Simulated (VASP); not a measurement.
## RuRh under changes of volume

One of the cells (13.413 Å³/atom); the others are scaled copies at fixed shape and fractional positions:

```
Rh Ru
1.0
     2.69394    0.00000    0.00000
    -1.34697    2.33302    0.00000
     0.00000    0.00000    4.26839
Rh Ru
1 1
Direct
  0.66667 0.33333 0.00000
  0.00000 0.00000 0.50000
```

The cell comes from a database or a generator and needn't be the stable form of this composition.

```yaml
Program: VASP 6.6.1
Functional: PBEsol
Potentials_or_basis: VASP PAW PBE potentials, release 64 (Rh_pv, Ru_pv)
Cutoff: 520 eV
k_mesh: 10 × 10 × 6
Occupations: fermi-dirac, width 0.05 eV
Spin: no spin polarisation
```

| volume (Å³/atom) | energy over the lowest point (meV/atom) | pressure (GPa) |
| --- | --- | --- |
| 12.877 | 23.70 | 14.6 |
| 13.145 | ? | ? |
| 13.413 | 0.00 | 0.1 |
| 13.682 | 5.04 | -6.0 |
| 13.950 | 19.68 | -11.4 |

Problem. What does the run at 13.145 Å³/atom give?

Solution. Energy over the lowest point 5.76 meV/atom; pressure 6.9 GPa.

Worked out: A Birch-Murnaghan fit of order 2 (a polynomial in V^(-2/3)) to the other rows has its minimum at 13.42 Å³/atom with B0 = V·E''(V) = 322 GPa at fixed shape and positions, which overstates the stiffness. It gives 5.91 meV/atom at 13.145 Å³/atom, against the run's 5.76, and -dE/dV = 7.0 GPa, against 6.9.

Energies are extrapolated to zero smearing.

Caveats: the PAW data sets were made with another functional, which shifts forces and pressure a little.

Time and hardware: 5 timed runs behind this (PBEsol equation of state; inputs of 2 atoms) took 19 to 25 s of wall time each (median 22 s), on one MPI rank of Intel Xeon Platinum 8488C (Sapphire Rapids). Launch command: `mpirun -np 1 vasp_std > vasp.out`. The hosts were shared with other jobs, which can slow a run.
